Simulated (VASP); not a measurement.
# Cr2N (P-31m) in VASP: single point with r2SCAN

Aim: the single point of Cr2N with r2SCAN.

All numbers are computed with VASP 6.6.1; they aren't measurements. Logs are shortened: lines on timing, memory, paths and dates and some standing lists are left out, and cuts for length are marked.

## Step 1: The cell of the first run

Symmetry: P-31m, No. 162, trigonal system. The conventional cell has a = 4.811 Å, b = 4.811 Å, c = 4.477 Å, α = 90.00°, β = 90.00°, γ = 120.00°. Cr (site symmetry m) has 3 N at 1.95 to 1.96 Å within 2.6 Å. Within 2.6 Å of N (site symmetry 32) lie 6 Cr at 1.96 Å. Within 2.6 Å of N (site symmetry -3m) lie 6 Cr at 1.95 Å.

## Step 2: Single point, r2SCAN

POSCAR reads:

```
Cr2N
1.0
    4.8110300000      0.0000000000      0.0000000000
   -2.4055150000      4.1664742000      0.0000000000
    0.0000000000      0.0000000000      4.4773800000
Cr N
6 3
Direct
    0.3330500000      0.0000000000      0.2491000000
    0.0000000000      0.3330500000      0.2491000000
    0.6669500000      0.6669500000      0.2491000000
    0.0000000000      0.6669500000      0.7509000000
    0.6669500000      0.0000000000      0.7509000000
    0.3330500000      0.3330500000      0.7509000000
    0.3333333300      0.6666666700      0.5000000000
    0.6666666700      0.3333333300      0.5000000000
    0.0000000000      0.0000000000      0.0000000000
```

INCAR.step1 reads:

```
SYSTEM = Cr2N
PREC = Accurate
ENCUT = 520
ISMEAR = -1
SIGMA = 0.05
LREAL = .False.
LASPH = .True.
NELM = 60
NBANDS = 54
GGA = PE
ALGO = Normal
EDIFF = 1E-4
LWAVE = .True.
LCHARG = .False.
```

INCAR.step2 reads:

```
SYSTEM = Cr2N
PREC = Accurate
ENCUT = 520
EDIFF = 1E-7
ISMEAR = -1
SIGMA = 0.05
LREAL = .False.
LASPH = .True.
NELM = 60
ALGO = Normal
ISIF = 2
LWAVE = .False.
LCHARG = .False.
METAGGA = R2SCAN
LMIXTAU = .True.
NBANDS = 54
ISTART = 1
```

KPOINTS reads:

```
Automatic mesh
0
Gamma
  6 6 5
  0 0 0
```

Potentials or basis: VASP PAW PBE potentials, release 64 (Cr_pv, N).

Run with:

```sh
cat potpaw_PBE.64/Cr_pv/POTCAR potpaw_PBE.64/N/POTCAR > POTCAR
cp INCAR.step1 INCAR
mpirun -np 1 vasp_std > vasp.out
cp INCAR.step2 INCAR
mpirun -np 1 vasp_std > vasp.out
```

OUTCAR:

```text
SYSTEM = Cr2N
   PREC = Accurate
   ENCUT = 520
   EDIFF = 1E-7
   ISMEAR = -1
   LREAL = .False.
   LASPH = .True.
   NELM = 60
   ISIF = 2
   METAGGA = R2SCAN
   ISTART = 1

 ion  position               nearest neighbor table
   1  0.333  0.000  0.249-   9 1.95   7 1.96   8 1.96   6 2.75   4 2.75   5 2.75   4 2.76   6 2.76
                             5 2.76   2 2.78   3 2.78   3 2.78   2 2.78   2 2.78   3 2.78
   2  0.000  0.333  0.249-   9 1.95   8 1.96   7 1.96   6 2.75   5 2.75   4 2.75   6 2.76   5 2.76
                             4 2.76   1 2.78   3 2.78   1 2.78   3 2.78   3 2.78   1 2.78
   3  0.667  0.667  0.249-   9 1.95   7 1.96   8 1.96   4 2.75   5 2.75   6 2.75   4 2.76   5 2.76
                             6 2.76   1 2.78   2 2.78   1 2.78   2 2.78   2 2.78   1 2.78
   4  0.000  0.667  0.751-   9 1.95   7 1.96   8 1.96   3 2.75   1 2.75   2 2.75   3 2.76   1 2.76
                             2 2.76   5 2.78   6 2.78   5 2.78   6 2.78   6 2.78   5 2.78
   5  0.667  0.000  0.751-   9 1.95   8 1.96   7 1.96   3 2.75   2 2.75   1 2.75   2 2.76   3 2.76
                             1 2.76   6 2.78   4 2.78   6 2.78   4 2.78   6 2.78   4 2.78
   6  0.333  0.333  0.751-   9 1.95   8 1.96   7 1.96   2 2.75   1 2.75   3 2.75   2 2.76   1 2.76
                             3 2.76   5 2.78   4 2.78   5 2.78   4 2.78   4 2.78   5 2.78
   7  0.333  0.667  0.500-   4 1.96   1 1.96   5 1.96   2 1.96   3 1.96   6 1.96
   8  0.667  0.333  0.500-   2 1.96   5 1.96   1 1.96   4 1.96   6 1.96   3 1.96
   9  0.000  0.000  0.000-   1 1.95   5 1.95   3 1.95   4 1.95   2 1.95   6 1.95

  LATTYP: Found a hexagonal cell.
 ALAT       =     4.8110300000
 C/A-ratio  =     0.9306489463

  Lattice vectors:

 A1 = (   4.8110300000,   0.0000000000,   0.0000000000)
 A2 = (  -2.4055150000,   4.1664742000,   0.0000000000)
 A3 = (   0.0000000000,   0.0000000000,   4.4773800000)

Analysis of symmetry for initial positions (statically):
=====================================================================
 Subroutine PRICEL returns:
 Original cell was already a primitive cell.

 Routine SETGRP: Setting up the symmetry group for a
 hexagonal supercell.

 Subroutine GETGRP returns: Found 12 space group operations
 (whereof 12 operations were pure point group operations)
 out of a pool of 24 trial point group operations.

The static configuration has the point symmetry D_3d.

Analysis of symmetry for dynamics (positions and initial velocities):
=====================================================================
 Subroutine PRICEL returns:
 Original cell was already a primitive cell.

 Routine SETGRP: Setting up the symmetry group for a
 hexagonal supercell.

 Subroutine GETGRP returns: Found 12 space group operations
 (whereof 12 operations were pure point group operations)
 out of a pool of 24 trial point group operations.

The dynamic configuration has the point symmetry D_3d.

 Subroutine INISYM returns: Found 12 space group operations
 (whereof 12 operations are pure point group operations),
 and found     1 'primitive' translations

----------------------------------------------------------------------------------------

                                     Primitive cell

  volume of cell :      89.7492

  direct lattice vectors                    reciprocal lattice vectors
     4.811030000  0.000000000  0.000000000     0.207855698  0.120005543  0.000000000
    -2.405515000  4.166474200  0.000000000     0.000000000  0.240011087  0.000000000
     0.000000000  0.000000000  4.477380000     0.000000000  0.000000000  0.223344903

  length of vectors
     4.811030000  4.811030001  4.477380000     0.240011087  0.240011087  0.223344903

  position of ions in fractional coordinates (direct lattice)
     0.333050000  0.000000000  0.249100000
     0.000000000  0.333050000  0.249100000
     0.666950000  0.666950000  0.249100000
     0.000000000  0.666950000  0.750900000
     0.666950000  0.000000000  0.750900000
     0.333050000  0.333050000  0.750900000
     0.333333330  0.666666670  0.500000000
     0.666666670  0.333333330  0.500000000
     0.000000000  0.000000000  0.000000000

  ion indices of the primitive-cell ions
   primitive index   ion index
                 1           1
                 2           2
                 3           3
                 4           4
                 5           5
                 6           6
                 7           7
                 8           8
                 9           9

----------------------------------------------------------------------------------------

 KPOINTS: Automatic mesh

Automatic generation of k-mesh.
 Grid dimensions read from file:
 generate k-points for:    6    6    5

 Generating k-lattice:

  Cartesian coordinates                     Fractional coordinates (reciprocal lattice)
     0.034642616  0.020000924  0.000000000     0.166666667  0.000000000  0.000000000
     0.000000000  0.040001848  0.000000000     0.000000000  0.166666667  0.000000000
     0.000000000  0.000000000  0.044668981     0.000000000  0.000000000  0.200000000

  Length of vectors
     0.040001848  0.040001848  0.044668981

  Shift w.r.t. Gamma in fractional coordinates (k-lattice)
     0.000000000  0.000000000  0.000000000

 Subroutine IBZKPT returns following result:
 ===========================================

 Found     27 irreducible k-points:

 Following reciprocal coordinates:
            Coordinates               Weight
  0.000000  0.000000  0.000000      1.000000
  0.166667 -0.000000  0.000000      6.000000
  0.333333 -0.000000  0.000000      6.000000
  0.500000  0.000000  0.000000      3.000000
  0.166667  0.166667  0.000000      6.000000
  0.333333  0.166667  0.000000     12.000000
[... 16 lines left out ...]
 -0.166667  0.333333  0.400000      6.000000
  0.333333  0.166667  0.400000     12.000000
 [... further k-points ...]
   k-points           NKPTS =     27   k-points in BZ     NKDIM =     27   number of bands    NBANDS=     54
   number of dos      NEDOS =    301   number of ions     NIONS =      9
   total plane-waves  NPLWV =  46656
   dimension x,y,z NGX =    36 NGY =   36 NGZ =   36
   dimension x,y,z NGXF=    72 NGYF=   72 NGZF=   72
   ions per type =               6   3
   NGX,Y,Z   is equivalent  to a cutoff of  12.44, 12.44, 13.37 a.u.
   NGXF,Y,Z  is equivalent  to a cutoff of  24.88, 24.88, 26.73 a.u.
 SYSTEM =  Cr2N
   PREC   = accura    normal or accurate (medium, high low for compatibility)
   ISTART =      1    job   : 0-new  1-cont  2-samecut
   ICHARG =      0    charge: 1-file 2-atom 10-const
   ISPIN  =      1    spin polarized calculation?
   LNONCOLLINEAR =      F non collinear calculations
   LSORBIT =      F    spin-orbit coupling
   LASPH  =      T    aspherical Exc in radial PAW
   ENCUT  =  520.0 eV  38.22 Ry    6.18 a.u.   8.95  8.95  8.32*2*pi/ulx,y,z
   NELM   =     60;   NELMIN=  2; NELMDL=  0     # of ELM steps
   EDIFF  = 0.1E-06   stopping-criterion for ELM
   LREAL  =      F    real-space projection
   EDIFFG = 0.1E-05   stopping-criterion for IOM
   NSW    =      0    number of steps for IOM
   IBRION =     -1    ionic relax: 0-MD 1-quasi-New 2-CG
   NFREE  =      0    steps in history (QN), initial steepest desc. (CG)
   ISIF   =      2    stress and relaxation
   ISYM   =      2    0-nonsym 1-usesym 2-fastsym
   POTIM  = 0.5000    time-step for ionic-motion
   TEBEG  =    0.0;   TEEND  =   0.0 temperature during run
   PSTRESS=    0.0 pullay stress
   NELECT =      87.0000    total number of electrons
   NUPDOWN=      -1.0000    fix difference up-down
   EMIN   =  10.00;   EMAX   =-10.00  energy-range for DOS
   EFERMI =   0.00;   METHOD = LEGACY
   ISMEAR =    -1;   SIGMA  =   0.05  broadening in eV -4-tet -1-fermi 0-gaus
   EFERMI_NEDOS =   21; number of points for ismear=-14 and -15
   IALGO  =     38    algorithm
   IMIX   =      4    mixing-type and parameters
     AMIX     =   0.40;   BMIX     =  1.00
     AMIX_MAG =   1.60;   BMIX_MAG =  1.00
  volume/ion in A,a.u.               =       9.97        67.30
  Fermi-wavevector in a.u.,A,eV,Ry     =   1.620209  3.061751 35.716339  2.625077
  Thomas-Fermi vector in A             =   2.714185
   LORBIT       =      0    0 simple, 1 ext, 2 COOP (PROOUT), +10 PAW based schemes
   METAGGA = R2SCAN    functional components
   LHFCALC =     F    Hartree Fock is set to
   AEXX    =    0.0000 exact exchange contribution
   IVDW    =     0    specifies the selected vdW correction
   LEPSILON=     F    determine dielectric tensor
   LRPA    =     F    only Hartree local field effects (RPA)
 non-spin polarized calculation
  energy-cutoff  :      520.00
  volume of cell :       89.75
 maximum number of plane-waves:      2439
   NGX = 17   NGY = 17   NGZ = 17

 number of electron      87.0000056 magnetization

 Free energy of the ion-electron system (eV)
  ---------------------------------------------------
  ext. energy  EPLUGINS =         0.00000000
  ---------------------------------------------------
  free energy    TOTEN  =      -119.90058847 eV

  energy without entropy =     -119.81485712  energy(sigma->0) =     -119.85772280

 E-fermi :  10.5310     XC(G=0): -14.5018

 val. band max:       10.5014637656   @ k =  -0.3333  -0.3333   0.2000
 cond. band min:      10.5545611683   @ k =   0.5000   0.0000   0.4000
 fundamental gap:      0.0530974027
 Fermi energy:        10.5310193833

 k-point     1 :       0.0000    0.0000    0.0000
  band No.  band energies     occupation
      1     -35.1211      2.00000
      2     -34.8559      2.00000
      3     -34.8320      2.00000
      4     -34.8320      2.00000
      5     -34.8295      2.00000
      6     -34.8295      2.00000
[... 46 lines left out ...]
     53      12.2008      0.00000
     54      12.2930      0.00000

 k-point     2 :       0.1667   -0.0000    0.0000
  band No.  band energies     occupation
      1     -35.1072      2.00000
      2     -34.8931      2.00000
      3     -34.8658      2.00000
      4     -34.8369      2.00000
      5     -34.8214      2.00000
      6     -34.7871      2.00000
[... 46 lines left out ...]
     53      12.1647      0.00000
     54      12.2627      0.00000
[... 1195 lines left out ...]
     53      12.0452      0.00000
     54      12.0890      0.00000

 k-point    24 :       0.3333    0.1667    0.4000
  band No.  band energies     occupation
      1     -35.0212      2.00000
      2     -34.9937      2.00000
      3     -34.9600      2.00000
      4     -34.7923      2.00000
      5     -34.7837      2.00000
      6     -34.7753      2.00000
[... 46 lines left out ...]
     53      11.7261      0.00000
     54      12.0071      0.00000

 [... further k-points ...]
[... 5 lines left out ...]
  --------------------------------------------------------------------------------------
  -------------------------------------------------------------------------------------
  Total       -7.8600793     -7.8600793     -8.9025190      0.0000000      0.0000000     -0.0000000
  in kB     -140.3158705   -140.3158706   -158.9252021      0.0000000      0.0000000     -0.0000000
  external PRESSURE =    -146.5189811 kB  Pullay stress =       0.0000000 kB

 VOLUME and BASIS-vectors are now :
 -----------------------------------------------------------------------------
  energy-cutoff  :      520.00
  volume of cell :       89.75
      direct lattice vectors                 reciprocal lattice vectors
     4.811030000  0.000000000  0.000000000     0.207855698  0.120005543  0.000000000
    -2.405515000  4.166474200  0.000000000     0.000000000  0.240011087  0.000000000
     0.000000000  0.000000000  4.477380000     0.000000000  0.000000000  0.223344903

 POSITION                                       TOTAL-FORCE (eV/Angst)
 -----------------------------------------------------------------------------------
      1.60231      0.00000      1.11532        -0.456150      0.000000      0.007588
     -0.80116      1.38764      1.11532         0.228075     -0.395038      0.007588
      1.60436      2.77883      1.11532         0.228075      0.395038      0.007588
     -1.60436      2.77883      3.36206        -0.228075      0.395038     -0.007588
      3.20872      0.00000      3.36206         0.456150     -0.000000     -0.007588
      0.80116      1.38764      3.36206        -0.228075     -0.395038     -0.007588
     -0.00000      2.77765      2.23869         0.000000      0.000000      0.000000
      2.40552      1.38882      2.23869         0.000000     -0.000000      0.000000
      0.00000      0.00000      0.00000         0.000000      0.000000      0.000000
 -----------------------------------------------------------------------------------
    total drift:                               -0.000000     -0.000000     -0.000000

  FREE ENERGIE OF THE ION-ELECTRON SYSTEM (eV)
  ---------------------------------------------------
  free  energy   TOTEN  =      -119.9005884684 eV

  energy  without entropy=     -119.8148571238  energy(sigma->0) =     -119.85772280
```

It took 16 min on 1 thread of AMD EPYC 7R13, shared host; peak memory 0.24 GiB.

What came out:

```yaml
Free_energy: -119.9006 eV
Pressure: -14.7 GPa
Largest_force: 0.456 eV/Å
```

Forces on the atoms (eV/Å):
```
Cr  -0.456  0.000  0.008
Cr   0.228 -0.395  0.008
Cr   0.228  0.395  0.008
Cr  -0.228  0.395 -0.008
Cr   0.456  0.000 -0.008
Cr  -0.228 -0.395 -0.008
N    0.000  0.000  0.000
N    0.000  0.000  0.000
N    0.000  0.000  0.000
```

Caveat: the PAW data sets were made with another functional, which shifts forces and pressure a little; the run has no spin polarisation. Spin polarisation is off, so any magnetic state and its effect on volume and gap are missing.
